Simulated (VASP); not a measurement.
# Sn2Ir (I4/mmm) in VASP: further runs, part 2 of 2

VASP 6.6.1. Earlier steps stand in the parts before.

### 4 Single point, PBE

File INCAR:

```
SYSTEM = Sn2Ir
  PREC = Accurate
  ENCUT = 520
  EDIFF = 1E-6
  ISMEAR = -1
  SIGMA = 0.15
  LREAL = .False.
  LASPH = .True.
  NELM = 100
  ALGO = Fast
  ISIF = 2
  LWAVE = .False.
  LCHARG = .True.
  GGA = PE
  LELF = .True.
  LVHAR = .True.
  NBANDS = 26
```

File KPOINTS:

```
Automatic mesh
0
Gamma
  6 6 6
  0 0 0
```

File POSCAR:

```
Sn2Ir
1.0
    0.0000000000      3.2822732705      2.9540459434
    3.2822732705      0.0000000000      2.9540459434
    3.2822732705      3.2822732705      0.0000000000
Sn Ir
2 1
Direct
    0.2500000000      0.2500000000      0.2500000000
    0.7500000000      0.7500000000      0.7500000000
    0.0000000000      0.0000000000      0.0000000000
```

Potentials or basis: VASP PAW PBE potentials, release 64 (Sn_d, Ir).

Started as:

```
$ cat potpaw_PBE.64/Sn_d/POTCAR potpaw_PBE.64/Ir/POTCAR > POTCAR
$ mpirun -np 1 vasp_std > vasp.out
```

OUTCAR:

```text
SYSTEM = Sn2Ir
   PREC = Accurate
   ENCUT = 520
   EDIFF = 1E-6
   ISMEAR = -1
   LREAL = .False.
   LASPH = .True.
   NELM = 100
   ISIF = 2
   GGA = PE

 ion  position               nearest neighbor table
   1  0.250  0.250  0.250-   3 2.75   3 2.75   3 2.75   3 2.75   2 2.95   2 2.95   2 3.28   2 3.28
                             2 3.28   2 3.28
   2  0.750  0.750  0.750-   3 2.75   3 2.75   3 2.75   3 2.75   1 2.95   1 2.95   1 3.28   1 3.28
                             1 3.28   1 3.28
   3  0.000  0.000  0.000-   2 2.75   2 2.75   1 2.75   2 2.75   1 2.75   1 2.75   2 2.75   1 2.75

  LATTYP: Found a body centered tetragonal cell.
 ALAT       =     4.6418353746
 C/A-ratio  =     1.2727922061

  Lattice vectors:

 A1 = (   0.0000000000,  -3.2822732705,  -2.9540459434)
 A2 = (   0.0000000000,   3.2822732705,  -2.9540459434)
 A3 = (   3.2822732705,   0.0000000000,   2.9540459434)

Analysis of symmetry for initial positions (statically):
=====================================================================
 Subroutine PRICEL returns:
 Original cell was already a primitive cell.

 Routine SETGRP: Setting up the symmetry group for a
 body centered tetragonal supercell.

 Subroutine GETGRP returns: Found 16 space group operations
 (whereof 16 operations were pure point group operations)
 out of a pool of 16 trial point group operations.

The static configuration has the point symmetry D_4h.

Analysis of symmetry for dynamics (positions and initial velocities):
=====================================================================
 Subroutine PRICEL returns:
 Original cell was already a primitive cell.

 Routine SETGRP: Setting up the symmetry group for a
 body centered tetragonal supercell.

 Subroutine GETGRP returns: Found 16 space group operations
 (whereof 16 operations were pure point group operations)
 out of a pool of 16 trial point group operations.

[... 119 lines left out ...]
   IALGO  =     68    algorithm
   IMIX   =      4    mixing-type and parameters
     AMIX     =   0.40;   BMIX     =  1.00
     AMIX_MAG =   1.60;   BMIX_MAG =  1.00
  volume/ion in A,a.u.               =      21.22       143.18
  Fermi-wavevector in a.u.,A,eV,Ry     =   1.366291  2.581915 25.398686  1.866751
  Thomas-Fermi vector in A             =   2.492444
   LORBIT       =      0    0 simple, 1 ext, 2 COOP (PROOUT), +10 PAW based schemes
   GGA     = PE    functional components
   LHFCALC =     F    Hartree Fock is set to
   AEXX    =    0.0000 exact exchange contribution
   IVDW    =     0    specifies the selected vdW correction
   LEPSILON=     F    determine dielectric tensor
   LRPA    =     F    only Hartree local field effects (RPA)
 non-spin polarized calculation
 RMM-DIIS sequential band-by-band and
  energy-cutoff  :      520.00
  volume of cell :       63.65
 maximum number of plane-waves:      1728
 NGX is ok and might be reduce to    36
   NGX = 17   NGY = 17   NGZ = 17

 number of electron      37.0000000 magnetization

 Free energy of the ion-electron system (eV)
  ---------------------------------------------------
  ext. energy  EPLUGINS =         0.00000000
  ---------------------------------------------------
  free energy    TOTEN  =       -17.25086958 eV

  energy without entropy =      -17.16620713  energy(sigma->0) =      -17.20853835

 E-fermi :   9.0877     XC(G=0): -11.3457

 val. band max:        9.0816542628   @ k =  -0.3333   0.1667   0.0000
 cond. band min:       9.2881988676   @ k =   0.3333   0.1667   0.0000
 fundamental gap:      0.2065446048
 Fermi energy:         9.0877189225

 k-point     1 :       0.0000    0.0000    0.0000
  band No.  band energies     occupation
      1     -12.6578      2.00000
      2     -12.4648      2.00000
      3     -12.4639      2.00000
      4     -12.4639      2.00000
      5     -12.3666      2.00000
      6     -12.2716      2.00000
[... 685 lines left out ...]
     25      18.4374      0.00000
     26      19.2878      0.00000

 [... further k-points ...]

------------------------ aborting loop because EDIFF is reached ----------------------------------------

  FORCE on cell =-STRESS in cart. coord.  units (eV):
  Direction    XX          YY          ZZ          XY          YZ          ZX
  --------------------------------------------------------------------------------------
  -------------------------------------------------------------------------------------
  Total        0.9617443      0.9617443      5.0853665      0.0000000      0.0000000     -0.0000000
  in kB       24.2088122     24.2088122    128.0077106      0.0000000      0.0000000     -0.0000000
  external PRESSURE =      58.8084450 kB  Pullay stress =       0.0000000 kB

 VOLUME and BASIS-vectors are now :
 -----------------------------------------------------------------------------
  energy-cutoff  :      520.00
  volume of cell :       63.65
      direct lattice vectors                 reciprocal lattice vectors
     0.000000000  3.282273271  2.954045943    -0.152333447  0.152333447  0.169259385
     3.282273271  0.000000000  2.954045943     0.152333447 -0.152333447  0.169259385
     3.282273271  3.282273271  0.000000000     0.152333447  0.152333447 -0.169259385

 POSITION                                       TOTAL-FORCE (eV/Angst)
 -----------------------------------------------------------------------------------
      1.64114      1.64114      1.47702        -0.000000     -0.000000      0.000000
      4.92341      4.92341      4.43107         0.000000      0.000000     -0.000000
      0.00000      0.00000      0.00000         0.000000     -0.000000     -0.000000
 -----------------------------------------------------------------------------------
    total drift:                                0.000000      0.000000      0.000000

  FREE ENERGIE OF THE ION-ELECTRON SYSTEM (eV)
  ---------------------------------------------------
  free  energy   TOTEN  =       -17.2508695773 eV

  energy  without entropy=      -17.1662071300  energy(sigma->0) =      -17.20853835
```

OSZICAR:

```text
N       E                     dE             d eps       ncg     rms          rms(c)
DAV:   1     0.350783792369E+03    0.35078E+03   -0.18223E+04  1584   0.218E+03
DAV:   2     0.228475695159E+02   -0.32794E+03   -0.31783E+03  1560   0.516E+02
DAV:   3    -0.162225475934E+02   -0.39070E+02   -0.38306E+02  1752   0.165E+02
DAV:   4    -0.175414460812E+02   -0.13189E+01   -0.13155E+01  1906   0.333E+01
DAV:   5    -0.175771225533E+02   -0.35676E-01   -0.35670E-01  2074   0.520E+00    0.888E+00
RMM:   6    -0.173481246402E+02    0.22900E+00   -0.23573E-01  1740   0.481E+00    0.393E+00
RMM:   7    -0.172627370151E+02    0.85388E-01   -0.10195E-01  1947   0.266E+00    0.149E+00
RMM:   8    -0.172497194535E+02    0.13018E-01   -0.39738E-02  2028   0.146E+00    0.239E-01
RMM:   9    -0.172502736779E+02   -0.55422E-03   -0.10560E-02  2050   0.963E-01    0.112E-01
RMM:  10    -0.172507186802E+02   -0.44500E-03   -0.22796E-03  2304   0.351E-01    0.707E-02
RMM:  11    -0.172508682377E+02   -0.14956E-03   -0.47315E-04  2114   0.185E-01    0.513E-02
RMM:  12    -0.172508682900E+02   -0.52312E-07   -0.12797E-04  2441   0.890E-02    0.116E-02
RMM:  13    -0.172508700152E+02   -0.17252E-05   -0.23698E-05  2076   0.357E-02    0.715E-03
RMM:  14    -0.172508695773E+02    0.43789E-06   -0.54370E-06  1787   0.192E-02
   1 F= -.17250870E+02 E0= -.17208538E+02  d E =-.846624E-01
```

stdout:

```text
POSCAR found type information on POSCAR SnIr
 POSCAR found :  2 types and       3 ions
 scaLAPACK will be used
 LDA part: xc-table for (Slater+PW92), standard interpolation
 POSCAR, INCAR and KPOINTS ok, starting setup
 FFT: planning ... GRIDC
 FFT: planning ... GRID_SOFT
 FFT: planning ... GRID
 WAVECAR not read
 entering main loop
```

It took 38 s on 1 thread of Intel Xeon Platinum 8488C (Sapphire Rapids), shared host; peak memory 0.23 GiB.

Results:

```yaml
Free_energy: -17.2509 eV
Pressure: 5.9 GPa
Band_gap_on_the_k_mesh: none (metal or under the smearing width)
```

### 5 Single point, PBE

File INCAR:

```
PREC = Accurate ; ENCUT = 520
EDIFF = 1E-6 ; ISMEAR = -1
SIGMA = 0.15 ; LREAL = False
LASPH = True ; NELM = 100
ALGO = Normal ; ISIF = 2
LWAVE = False ; LCHARG = False
GGA = PE ; NBANDS = 26
```

File KPOINTS:

```
regular mesh
0
Gamma
  6 6 6
```

File POSCAR:

```
Sn2Ir
1.0
    0.0000000000      3.2050144468      3.0981806319
    3.2050144468      0.0000000000      3.0981806319
    3.2050144468      3.2050144468      0.0000000000
Sn Ir
2 1
Direct
    0.2500000000      0.2500000000      0.2500000000
    0.7500000000      0.7500000000      0.7500000000
    0.0000000000      0.0000000000      0.0000000000
```

Started as:

```
$ cat potpaw_PBE.64/Sn_d/POTCAR potpaw_PBE.64/Ir/POTCAR > POTCAR
$ mpirun -np 1 vasp_std > vasp.out
```

Wall time 36 s (1 thread of Intel Xeon Platinum 8488C (Sapphire Rapids), shared host); peak memory 0.22 GiB.

It converged, with:

```yaml
Free_energy: -17.3740 eV
Pressure: 5.8 GPa
Band_gap_on_the_k_mesh: none (metal or under the smearing width)
```

Stress tensor (GPa, compression positive):
```
4.83 0.00 0.00
0.00 4.83 0.00
0.00 0.00 7.79
```

Levels at points of the mesh, in eV from the Fermi level:
| k point | band 17 | band 18 | band 19 | band 20 | band 21 | band 22 |
| --- | --- | --- | --- | --- | --- | --- |
| (0.00, 0.00, 0.00) | -2.16 | 3.29 | 3.29 | 3.55 | 4.00 | 4.04 |
| (0.50, 0.00, 0.00) | -2.13 | -0.21 | -0.04 | 1.33 | 2.53 | 4.08 |
| (0.50, 0.50, 0.00) | -2.54 | -2.19 | -2.08 | 1.14 | 3.18 | 8.16 |
| (0.50, 0.00, 0.50) | -2.45 | -2.29 | -2.03 | 1.31 | 3.39 | 7.80 |
